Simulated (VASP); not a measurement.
# LaBi2ClO4 (P4/mmm) in VASP: settings compared, part 2 of 2

VASP 6.6.1. Earlier steps stand in the parts before.

### Step 4. Single point, PBEsol

This run uses another cell than the first one, of 14.00 Å³/atom.

File INCAR:

```
PREC = Accurate
ENCUT = 910
EDIFF = 1E-6
ISMEAR = -1
SIGMA = 0.05
LREAL = False
LASPH = True
NELM = 200
ALGO = Normal
ISIF = 2
LWAVE = False
LCHARG = False
GGA = PS
NBANDS = 46
GGA_COMPAT = False
LMAXMIX = 6
```

File KPOINTS:

```
regular mesh
0
Gamma
  7 7 3
```

File POSCAR:

```
LaBi2ClO4
1.0
    3.7102249216      0.0000000000      0.0000000000
    0.0000000000      3.7102249216      0.0000000000
    0.0000000000      0.0000000000      8.1341319942
Bi La Cl O
2 1 1 4
Direct
    0.5000000000      0.5000000000      0.6897185556
    0.5000000000      0.5000000000      0.3102814444
    0.0000000000      0.0000000000      0.0000000000
    0.0000000000      0.0000000000      0.5000000000
    0.5000000000      0.0000000000      0.8216186441
    0.5000000000      0.0000000000      0.1783813559
    0.0000000000      0.5000000000      0.8216186441
    0.0000000000      0.5000000000      0.1783813559
```

Potentials or basis: VASP PAW PBE potentials, release 64 (Bi_d, La, Cl, O_h).

Launch:

```sh
$ cat potpaw_PBE.64/Bi_d/POTCAR potpaw_PBE.64/La/POTCAR potpaw_PBE.64/Cl/POTCAR potpaw_PBE.64/O_h/POTCAR > POTCAR
$ mpirun -np 1 vasp_std > vasp.out
```

OUTCAR:

```text
PREC = Accurate
   ENCUT = 910
   EDIFF = 1E-6
   ISMEAR = -1
   LREAL = False
   LASPH = True
   NELM = 200
   ISIF = 2
   GGA = PS

 ion  position               nearest neighbor table
   1  0.500  0.500  0.690-   5 2.14   7 2.14   5 2.14   7 2.14   4 3.04   4 3.04   4 3.04   4 3.04
                             2 3.09   3 3.64   3 3.64   3 3.64   3 3.64
   2  0.500  0.500  0.310-   6 2.14   8 2.14   6 2.14   8 2.14   4 3.04   4 3.04   4 3.04   4 3.04
                             1 3.09   3 3.64   3 3.64   3 3.64   3 3.64
   3  0.000  0.000  0.000-   5 2.36   6 2.36   7 2.36   8 2.36   7 2.36   8 2.36   5 2.36   6 2.36
                             1 3.64   2 3.64   1 3.64   2 3.64   1 3.64   2 3.64   1 3.64   2 3.64
   4  0.000  0.000  0.500-   1 3.04   2 3.04   1 3.04   2 3.04   1 3.04   2 3.04   1 3.04   2 3.04

   5  0.500  0.000  0.822-   1 2.14   1 2.14   3 2.36   3 2.36
   6  0.500  0.000  0.178-   2 2.14   2 2.14   3 2.36   3 2.36
   7  0.000  0.500  0.822-   1 2.14   1 2.14   3 2.36   3 2.36
   8  0.000  0.500  0.178-   2 2.14   2 2.14   3 2.36   3 2.36

  LATTYP: Found a simple tetragonal cell.
 ALAT       =     3.7102249216
 C/A-ratio  =     2.1923554949

  Lattice vectors:

 A1 = (   3.7102249216,   0.0000000000,   0.0000000000)
 A2 = (   0.0000000000,   3.7102249216,   0.0000000000)
 A3 = (   0.0000000000,   0.0000000000,   8.1341319942)

Analysis of symmetry for initial positions (statically):
=====================================================================
 Subroutine PRICEL returns:
 Original cell was already a primitive cell.

 Routine SETGRP: Setting up the symmetry group for a
 simple tetragonal supercell.

 Subroutine GETGRP returns: Found 16 space group operations
 (whereof 16 operations were pure point group operations)
 out of a pool of 16 trial point group operations.

The static configuration has the point symmetry D_4h.

Analysis of symmetry for dynamics (positions and initial velocities):
=====================================================================
 Subroutine PRICEL returns:
 Original cell was already a primitive cell.
[... 140 lines left out ...]
   GGA     = PS    functional components
   LHFCALC =     F    Hartree Fock is set to
   AEXX    =    0.0000 exact exchange contribution
   IVDW    =     0    specifies the selected vdW correction
   LEPSILON=     F    determine dielectric tensor
   LRPA    =     F    only Hartree local field effects (RPA)
 non-spin polarized calculation
  energy-cutoff  :      910.00
  volume of cell :      111.97
 maximum number of plane-waves:      7001
 NGX is ok and might be reduce to    40
   NGX = 19   NGY = 19   NGZ = 41

 number of electron      71.9999998 magnetization

 Free energy of the ion-electron system (eV)
  ---------------------------------------------------
  ext. energy  EPLUGINS =         0.00000000
  ---------------------------------------------------
  free energy    TOTEN  =       -51.16859204 eV

  energy without entropy =      -51.16859046  energy(sigma->0) =      -51.16859125

 E-fermi :   9.0286     XC(G=0): -11.7492

 val. band max:        8.4673638702   @ k =   0.2857   0.0000   0.0000
 cond. band min:       9.4889362462   @ k =   0.0000   0.0000   0.0000
 fundamental gap:      1.0215723761
 Fermi energy:         9.0285591600

 k-point     1 :       0.0000    0.0000    0.0000
  band No.  band energies     occupation
      1     -20.6615      2.00000
      2     -13.7328      2.00000
      3     -13.7171      2.00000
      4     -13.5377      2.00000
      5     -13.4438      2.00000
      6     -13.4438      2.00000
[... 969 lines left out ...]
     45      14.8889      0.00000
     46      15.0254      0.00000

------------------------ aborting loop because EDIFF is reached ----------------------------------------

  FORCE on cell =-STRESS in cart. coord.  units (eV):
  Direction    XX          YY          ZZ          XY          YZ          ZX
  --------------------------------------------------------------------------------------
  -------------------------------------------------------------------------------------
  Total       20.8535045     20.8535045     20.8620369      0.0000000     -0.0000000     -0.0000000
  in kB      298.3856546    298.3856546    298.5077419      0.0000000     -0.0000000     -0.0000000
  external PRESSURE =     298.4263503 kB  Pullay stress =       0.0000000 kB

 VOLUME and BASIS-vectors are now :
 -----------------------------------------------------------------------------
  energy-cutoff  :      910.00
  volume of cell :      111.97
      direct lattice vectors                 reciprocal lattice vectors
     3.710224922  0.000000000  0.000000000     0.269525439  0.000000000  0.000000000
     0.000000000  3.710224922  0.000000000     0.000000000  0.269525439  0.000000000
     0.000000000  0.000000000  8.134131994     0.000000000  0.000000000  0.122938748

 POSITION                                       TOTAL-FORCE (eV/Angst)
 -----------------------------------------------------------------------------------
      1.85511      1.85511      5.61026        -0.000000     -0.000000     -0.080108
      1.85511      1.85511      2.52387        -0.000000     -0.000000      0.080108
      0.00000      0.00000      0.00000        -0.000000      0.000000      0.000000
      0.00000      0.00000      4.06707        -0.000000      0.000000      0.000000
      1.85511      0.00000      6.68315        -0.000000      0.000000      0.044226
      1.85511      0.00000      1.45098         0.000000      0.000000     -0.044226
      0.00000      1.85511      6.68315        -0.000000      0.000000      0.044226
      0.00000      1.85511      1.45098        -0.000000      0.000000     -0.044226
 -----------------------------------------------------------------------------------
    total drift:                               -0.000000     -0.000000     -0.000000

  FREE ENERGIE OF THE ION-ELECTRON SYSTEM (eV)
  ---------------------------------------------------
  free  energy   TOTEN  =       -51.1685920409 eV

  energy  without entropy=      -51.1685904638  energy(sigma->0) =      -51.16859125
```

stdout:

```text
POSCAR found type information on POSCAR BiLaClO
 POSCAR found :  4 types and       8 ions
 scaLAPACK will be used
 -----------------------------------------------------------------------------
|                                                                             |
|                                                                             |
|     You enforced a specific xc type in the INCAR file but a different       |
|     I HOPE YOU KNOW WHAT YOU ARE DOING!                                     |
|                                                                             |
 -----------------------------------------------------------------------------

 LDA part: xc-table for (Slater+PW92), standard interpolation
 POSCAR, INCAR and KPOINTS ok, starting setup
 FFT: planning ... GRIDC
 FFT: planning ... GRID_SOFT
 FFT: planning ... GRID
 WAVECAR not read
 entering main loop
```

It took 4.8 min on 1 thread of Intel Xeon 6975P-C (Granite Rapids), shared host; peak memory 0.51 GiB.

Results:

```yaml
Free_energy: -51.1686 eV
Pressure: 29.8 GPa
Largest_force: 0.080 eV/Å
Band_gap_on_the_k_mesh: 1.02 eV (least direct gap 1.48 eV)
```

Forces in eV/Å, atoms in the order of the input:
```
Bi   0.000  0.000 -0.080
Bi   0.000  0.000  0.080
La   0.000  0.000  0.000
Cl   0.000  0.000  0.000
O    0.000  0.000  0.044
O    0.000  0.000 -0.044
O    0.000  0.000  0.044
O    0.000  0.000 -0.044
```

Caveat: the cutoff is under 1.25 times the usual one of these potentials, so pressure, stress and relaxed cells hold a basis-set (Pulay) error; the cell stands under pressure; the PAW data sets were made with another functional, which shifts forces and pressure a little; spin-orbit coupling is left out, which moves the levels of the heavy elements; an odd mesh through Γ misses points on the zone boundary, where band edges can lie.

### Step 5. The runs side by side

```csv
task,level,potentials or basis,U,cell,cutoff (eV),gap on the mesh (eV),pressure (GPa),largest force (eV/Å)
relaxation of cell and atoms,PBEsol+U,"VASP PAW PBE potentials, release 64 (Bi_d, La, Cl, O)",La f U = 1.0 eV,"relaxed from a = 3.989, b = 3.989, c = 9.333 Å, 8 atoms, atomic positions A",600,1.19,0.0,-
single point,PBEsol,"VASP PAW PBE potentials, release 64 (Bi_d, La, Cl, O_h)",-,"a = 3.769, b = 3.769, c = 8.281 Å, 8 atoms, atomic positions B",910,1.00,19.9,0.07
single point,PBEsol,"VASP PAW PBE potentials, release 64 (Bi_d, La, Cl, O_h)",-,"a = 3.710, b = 3.710, c = 8.134 Å, 8 atoms, atomic positions C",910,1.02,29.8,0.08
```

Alike in all rows: no spin polarisation; k mesh 7 × 7 × 3; smearing fermi-dirac 0.05 eV.

Caveats: the PAW data sets were made with another functional, which shifts forces and pressure a little; spin-orbit coupling is left out, which moves the levels of the heavy elements; an odd mesh through Γ misses points on the zone boundary, where band edges can lie; the cutoff is under 1.25 times the usual one of these potentials, so pressure, stress and relaxed cells hold a basis-set (Pulay) error (at least some runs); the cell stands under pressure (at least some runs).

Total energies depend on the potentials used, so only differences within one code and one set of settings carry meaning.
